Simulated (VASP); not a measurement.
# CaFeSeO (Pnma) in VASP: single point with PBEsol+U

Aim: the single point of CaFeSeO with PBEsol+U.

Program: VASP 6.6.1. These are calculated values, not measurements. Logs are shortened: lines on timing, memory, paths and dates and some standing lists are left out, and cuts for length are marked.

### Step 1. The cell of the first run

Symmetry: Pnma, No. 62, orthorhombic system. Conventional cell: a = 5.950 Å, b = 3.871 Å, c = 13.118 Å, α = 90.00°, β = 90.00°, γ = 90.00°. Within 3.0 Å of Ca (site symmetry m) lie 2 O at 2.28 Å and 1 Se at 2.94 Å. Within 2.6 Å of Fe (site symmetry m) lie 2 O at 1.93 to 1.96 Å and 2 Se at 2.56 Å. Within 3.4 Å of Se (site symmetry m) lie 2 Fe at 2.56 Å and 4 Ca at 2.94 to 3.03 Å. O (site symmetry m) has 2 Fe at 1.93 to 1.96 Å and 2 Ca at 2.28 Å within 2.6 Å.

### Step 2. Single point, PBEsol+U, collinear spin, ferromagnetic start

Contents of INCAR:

```
SYSTEM = CaFeSeO
PREC = Accurate ; ENCUT = 520
EDIFF = 1E-6 ; ISMEAR = -1
SIGMA = 0.05 ; LREAL = Auto
LASPH = .True. ; NELM = 150
ALGO = Normal ; ISIF = 2
LWAVE = .False. ; LCHARG = .True.
ISPIN = 2 ; MAGMOM = 0 0 0 0 4 4 4 4 0 0 0 0 0 0 0 0
LORBIT = 11 ; LMAXMIX = 4
LDAU = .True. ; LDAUTYPE = 2
LDAUL = -1 2 -1 -1 ; LDAUU = 0 4.3 0 0
LDAUJ = 0 0 0 0 ; LDAUPRINT = 1
GGA = PS ; LVHAR = .True.
NBANDS = 78 ; KPAR = 4
```

Contents of KPOINTS:

```
Automatic mesh
0
Gamma
  5 7 2
  0 0 0
```

Contents of POSCAR:

```
CaFeSeO
1.0
    5.9503379202      0.0000000000      0.0000000000
    0.0000000000      3.8709548254      0.0000000000
    0.0000000000      0.0000000000     13.1176485738
Ca Fe Se O
4 4 4 4
Direct
    0.2477525485      0.2500000000      0.4185542706
    0.7477525485      0.2500000000      0.0814457294
    0.7522474515      0.7500000000      0.5814457294
    0.2522474515      0.7500000000      0.9185542706
    0.1126850956      0.2500000000      0.7055999624
    0.6126850956      0.2500000000      0.7944000376
    0.8873149044      0.7500000000      0.2944000376
    0.3873149044      0.7500000000      0.2055999624
    0.2413444600      0.2500000000      0.0960741732
    0.7413444600      0.2500000000      0.4039258268
    0.7586555400      0.7500000000      0.9039258268
    0.2586555400      0.7500000000      0.5960741732
    0.2925452614      0.2500000000      0.8281615711
    0.7925452614      0.2500000000      0.6718384289
    0.7074547386      0.7500000000      0.1718384289
    0.2074547386      0.7500000000      0.3281615711
```

Potentials or basis: VASP PAW PBE potentials, release 64 (Ca_sv, Fe, Se, O).

Command:

```
cat potpaw_PBE.64/Ca_sv/POTCAR potpaw_PBE.64/Fe/POTCAR potpaw_PBE.64/Se/POTCAR potpaw_PBE.64/O/POTCAR > POTCAR
mpirun -np 4 vasp_std > vasp.out
```

OUTCAR:

```text
SYSTEM = CaFeSeO
   PREC = Accurate
   ENCUT = 520
   EDIFF = 1E-6
   ISMEAR = -1
   LREAL = Auto
   LASPH = .True.
   NELM = 150
   ISIF = 2
   ISPIN = 2
   LORBIT = 11
   GGA = PS

 ion  position               nearest neighbor table
   1  0.248  0.250  0.419-  16 2.28  16 2.28  10 2.94
   2  0.748  0.250  0.081-  15 2.28  15 2.28   9 2.94
   3  0.752  0.750  0.581-  14 2.28  14 2.28  12 2.94
   4  0.252  0.750  0.919-  13 2.28  13 2.28  11 2.94
   5  0.113  0.250  0.706-  13 1.93  14 1.96  12 2.56  12 2.56
   6  0.613  0.250  0.794-  14 1.93  13 1.96  11 2.56  11 2.56
   7  0.887  0.750  0.294-  15 1.93  16 1.96  10 2.56  10 2.56
   8  0.387  0.750  0.206-  16 1.93  15 1.96   9 2.56   9 2.56
   9  0.241  0.250  0.096-   8 2.56   8 2.56   2 2.94
  10  0.741  0.250  0.404-   7 2.56   7 2.56   1 2.94
  11  0.759  0.750  0.904-   6 2.56   6 2.56   4 2.94
  12  0.259  0.750  0.596-   5 2.56   5 2.56   3 2.94
  13  0.293  0.250  0.828-   5 1.93   6 1.96   4 2.28   4 2.28
  14  0.793  0.250  0.672-   6 1.93   5 1.96   3 2.28   3 2.28
  15  0.707  0.750  0.172-   7 1.93   8 1.96   2 2.28   2 2.28
  16  0.207  0.750  0.328-   8 1.93   7 1.96   1 2.28   1 2.28

  LATTYP: Found a simple orthorhombic cell.
 ALAT       =     3.8709548254
 B/A-ratio  =     1.5371757586
 C/A-ratio  =     3.3887371890

  Lattice vectors:

 A1 = (   0.0000000000,  -3.8709548254,   0.0000000000)
 A2 = (   5.9503379202,   0.0000000000,   0.0000000000)
 A3 = (   0.0000000000,   0.0000000000,  13.1176485738)

Analysis of symmetry for initial positions (statically):
=====================================================================
 Subroutine PRICEL returns:
 Original cell was already a primitive cell.

 Routine SETGRP: Setting up the symmetry group for a
 simple orthorhombic supercell.

 Subroutine GETGRP returns: Found  8 space group operations
 (whereof  2 operations were pure point group operations)
 out of a pool of  8 trial point group operations.

The static configuration has the point symmetry S_2 .
 The point group associated with its full space group is D_2h.

Analysis of symmetry for dynamics (positions and initial velocities):
=====================================================================
 Subroutine PRICEL returns:
 Original cell was already a primitive cell.

 Routine SETGRP: Setting up the symmetry group for a
 simple orthorhombic supercell.

 Subroutine GETGRP returns: Found  8 space group operations
 (whereof  2 operations were pure point group operations)
 out of a pool of  8 trial point group operations.

The dynamic configuration has the point symmetry S_2 .
 The point group associated with its full space group is D_2h.

Analysis of structural, dynamic, and magnetic symmetry:
=====================================================================
 Subroutine PRICEL returns:
 Original cell was already a primitive cell.

 Routine SETGRP: Setting up the symmetry group for a
 simple orthorhombic supercell.

 Subroutine GETGRP returns: Found  8 space group operations
 (whereof  2 operations were pure point group operations)
 out of a pool of  8 trial point group operations.

The overall configuration has the point symmetry S_2 .
 The point group associated with its full space group is D_2h.

 Subroutine INISYM returns: Found  8 space group operations
 (whereof  2 operations are pure point group operations),
 and found     1 'primitive' translations

----------------------------------------------------------------------------------------

                                     Primitive cell

  volume of cell :     302.1452

  direct lattice vectors                    reciprocal lattice vectors
     5.950337920  0.000000000  0.000000000     0.168057682  0.000000000  0.000000000
[... 135 lines left out ...]
  Fermi-wavevector in a.u.,A,eV,Ry     =   1.203363  2.274026 19.702360  1.448083
  Thomas-Fermi vector in A             =   2.339119
   LORBIT       =     11    0 simple, 1 ext, 2 COOP (PROOUT), +10 PAW based schemes
 LDA+U is selected, type is set to LDAUTYPE =  2
   angular momentum for each species LDAUL =    -1    2   -1   -1
   U (eV)           for each species LDAUU =   0.0  4.3  0.0  0.0
   J (eV)           for each species LDAUJ =   0.0  0.0  0.0  0.0
   GGA     = PS    functional components
   LHFCALC =     F    Hartree Fock is set to
   AEXX    =    0.0000 exact exchange contribution
   IVDW    =     0    specifies the selected vdW correction
   LEPSILON=     F    determine dielectric tensor
   LRPA    =     F    only Hartree local field effects (RPA)
 spin polarized calculation
  energy-cutoff  :      520.00
  volume of cell :      302.15
 maximum number of plane-waves:      8158
 NGX is ok and might be reduce to    48
   NGX = 23   NGY = 15   NGZ = 49

atom =   5  type =  2  l = 2

 onsite density matrix

spin component  1
[... 116 lines left out ...]
  o =  0.0462  v =  0.0000  0.0000  0.0000  0.0000  0.0000 -0.9467  0.3220  0.0000  0.0000 -0.0000      0.0000  0.0000  0.0000  0.0000  0.0000  0.0000  0.0000  0.0000  0.0000  0.0000
  o =  0.0711  v =  0.0000  0.0000  0.0000  0.0000  0.0000 -0.3220 -0.9467 -0.0000 -0.0000  0.0000      0.0000  0.0000  0.0000  0.0000  0.0000  0.0000  0.0000  0.0000  0.0000  0.0000
  o =  0.0861  v =  0.0000  0.0000  0.0000  0.0000  0.0000  0.0000  0.0000 -0.8226  0.3455  0.4516      0.0000  0.0000  0.0000  0.0000  0.0000  0.0000  0.0000  0.0000  0.0000  0.0000
  o =  0.1495  v =  0.0000  0.0000  0.0000  0.0000  0.0000  0.0000 -0.0000  0.0254  0.8158 -0.5777      0.0000  0.0000  0.0000  0.0000  0.0000  0.0000  0.0000  0.0000  0.0000  0.0000
  o =  0.9231  v =  0.0000  0.0000  0.0000  0.0000  0.0000  0.0000 -0.0000  0.5681  0.4637  0.6799      0.0000  0.0000  0.0000  0.0000  0.0000  0.0000  0.0000  0.0000  0.0000  0.0000
  o =  0.9511  v =  0.0000  0.0000 -0.5581 -0.4252 -0.7126  0.0000  0.0000  0.0000  0.0000  0.0000      0.0000  0.0000  0.0000  0.0000  0.0000  0.0000  0.0000  0.0000  0.0000  0.0000
  o =  0.9670  v = -0.8886 -0.4587 -0.0000 -0.0000 -0.0000  0.0000  0.0000  0.0000  0.0000  0.0000      0.0000  0.0000  0.0000  0.0000  0.0000  0.0000  0.0000  0.0000  0.0000  0.0000
  o =  0.9711  v =  0.4587 -0.8886 -0.0000 -0.0000 -0.0000  0.0000  0.0000  0.0000  0.0000  0.0000      0.0000  0.0000  0.0000  0.0000  0.0000  0.0000  0.0000  0.0000  0.0000  0.0000
  o =  0.9801  v =  0.0000  0.0000  0.8132 -0.4508 -0.3680  0.0000  0.0000  0.0000  0.0000  0.0000      0.0000  0.0000  0.0000  0.0000  0.0000  0.0000  0.0000  0.0000  0.0000  0.0000
  o =  0.9923  v =  0.0000 -0.0000  0.1648  0.7848 -0.5974  0.0000  0.0000  0.0000  0.0000  0.0000      0.0000  0.0000  0.0000  0.0000  0.0000  0.0000  0.0000  0.0000  0.0000  0.0000

 number of electron     119.9999996 magnetization      15.9988732

 Free energy of the ion-electron system (eV)
  ---------------------------------------------------
  ext. energy  EPLUGINS =         0.00000000
  ---------------------------------------------------
  free energy    TOTEN  =       -97.65046881 eV

  energy without entropy =      -97.65046880  energy(sigma->0) =      -97.65046881

 E-fermi :   3.7044     XC(G=0):  -9.8774

 val. band max:        2.8781885018   @ k =   0.0000   0.0000   0.0000
 cond. band min:       4.5944760684   @ k =   0.0000   0.4286   0.5000
 fundamental gap:      1.7162875666
 Fermi energy:         3.7043851020

 spin component 1

 k-point     1 :       0.0000    0.0000    0.0000
  band No.  band energies     occupation
      1     -36.6248      1.00000
      2     -36.6247      1.00000
      3     -36.6194      1.00000
      4     -36.6193      1.00000
      5     -17.9446      1.00000
      6     -17.9338      1.00000
[... 1789 lines left out ...]
     71       6.5623      0.00000
     72       6.5623      0.00000
 Fermi energy:         3.7043851020

 spin component 2

 k-point     1 :       0.0000    0.0000    0.0000
  band No.  band energies     occupation
      1     -36.6105      1.00000
      2     -36.6104      1.00000
      3     -36.6051      1.00000
      4     -36.6051      1.00000
      5     -17.9134      1.00000
      6     -17.9040      1.00000
[... 1789 lines left out ...]
     71       7.2889      0.00000
     72       7.2889      0.00000
 [bands above 72 left out]

------------------------ aborting loop because EDIFF is reached ----------------------------------------

  FORCE on cell =-STRESS in cart. coord.  units (eV):
  Direction    XX          YY          ZZ          XY          YZ          ZX
  --------------------------------------------------------------------------------------
  -------------------------------------------------------------------------------------
  Total       -0.6622632      0.0197787     -0.2762376      0.0000000      0.0000000      0.0000000
  in kB       -3.5117654      0.1048800     -1.4647976      0.0000000      0.0000000      0.0000000
  external PRESSURE =      -1.6238943 kB  Pullay stress =       0.0000000 kB

 VOLUME and BASIS-vectors are now :
 -----------------------------------------------------------------------------
  energy-cutoff  :      520.00
  volume of cell :      302.15
      direct lattice vectors                 reciprocal lattice vectors
     5.950337920  0.000000000  0.000000000     0.168057682  0.000000000  0.000000000
     0.000000000  3.870954825  0.000000000     0.000000000  0.258334195  0.000000000
     0.000000000  0.000000000 13.117648574     0.000000000  0.000000000  0.076233175

 POSITION                                       TOTAL-FORCE (eV/Angst)
 -----------------------------------------------------------------------------------
      1.47421      0.96774      5.49045         0.013572      0.000000      0.037525
      4.44938      0.96774      1.06838         0.013572     -0.000000     -0.037525
      4.47613      2.90322      7.62720        -0.013572     -0.000000     -0.037525
      1.50096      2.90322     12.04927        -0.013572     -0.000000      0.037525
      0.67051      0.96774      9.25581        -0.024371     -0.000000      0.039393
      3.64568      0.96774     10.42066        -0.024371      0.000000     -0.039393
[... 8 lines left out ...]
      4.20959      2.90322      2.25412        -0.053602     -0.000000      0.095056
      1.23443      2.90322      4.30471        -0.053602     -0.000000     -0.095056
 -----------------------------------------------------------------------------------
    total drift:                                0.000000      0.000000      0.000000

  FREE ENERGIE OF THE ION-ELECTRON SYSTEM (eV)
  ---------------------------------------------------
  free  energy   TOTEN  =       -97.6504688097 eV

  energy  without entropy=      -97.6504688048  energy(sigma->0) =      -97.65046881

 total charge

# of ion       s       p       d       tot
------------------------------------------
    1        2.035   5.859   0.267   8.162
    2        2.035   5.859   0.267   8.162
    3        2.035   5.859   0.267   8.162
    4        2.035   5.859   0.267   8.162
    5        0.359   0.413   6.114   6.885
    6        0.359   0.413   6.114   6.885
[... 8 lines left out ...]
   15        1.551   3.467   0.000   5.017
   16        1.551   3.467   0.000   5.017
--------------------------------------------------
tot         21.509  48.810  25.586  95.904

 magnetization (x)

# of ion       s       p       d       tot
------------------------------------------
    1        0.002   0.002   0.014   0.017
    2        0.002   0.002   0.014   0.017
    3        0.002   0.002   0.014   0.017
    4        0.002   0.002   0.014   0.017
    5        0.037   0.044   3.580   3.661
    6        0.037   0.044   3.580   3.661
[... 8 lines left out ...]
   15        0.003   0.090   0.000   0.093
   16        0.003   0.090   0.000   0.093
--------------------------------------------------
tot          0.193   0.730  14.389  15.312
```

Wall time 21 min (4 MPI ranks of AMD EPYC 7R43 (Zen 3), shared host); peak memory 0.94 GiB.

What came out:

```yaml
Free_energy: -97.6505 eV
Pressure: -0.2 GPa
Largest_force: 0.109 eV/Å
Band_gap_on_the_k_mesh: 1.72 eV, indirect (the least direct gap lies 1.7 meV higher)
Net_moment: 16.00 μB per cell
Site_moments: Ca +0.02; Fe +3.66; Se +0.06; O +0.09 μB
Valence_electrons_inside_the_program's_atomic_spheres: Ca 8.16; Fe 6.88; Se 3.91; O 5.02
```

Forces in eV/Å, atoms in the order of the input:
```
Ca   0.014  0.000  0.038
Ca   0.014  0.000 -0.038
Ca  -0.014  0.000 -0.038
Ca  -0.014  0.000  0.038
Fe  -0.024  0.000  0.039
Fe  -0.024  0.000 -0.039
Fe   0.024  0.000 -0.039
Fe   0.024  0.000  0.039
Se   0.016  0.000  0.038
Se   0.016  0.000 -0.038
Se  -0.016  0.000 -0.038
Se  -0.016  0.000  0.038
O    0.054  0.000 -0.095
O    0.054  0.000  0.095
O   -0.054  0.000  0.095
O   -0.054  0.000 -0.095
```

Eigenvalues of the final occupation matrices:
```
    site  spin  trace               eigenvalues
site 5 d     1   4.86  0.95 0.97 0.97 0.98 0.99
site 5 d     2   1.28  0.05 0.07 0.09 0.15 0.92
site 6 d     1   4.86  0.95 0.97 0.97 0.98 0.99
site 6 d     2   1.28  0.05 0.07 0.09 0.15 0.92
site 7 d     1   4.86  0.95 0.97 0.97 0.98 0.99
site 7 d     2   1.28  0.05 0.07 0.09 0.15 0.92
site 8 d     1   4.86  0.95 0.97 0.97 0.98 0.99
site 8 d     2   1.28  0.05 0.07 0.09 0.15 0.92
```

Caveat: the PAW data sets were made with another functional, which shifts forces and pressure a little; only a ferromagnetic start was run, and an antiferromagnetic order may lie lower in energy. A k mesh can miss the band edges.
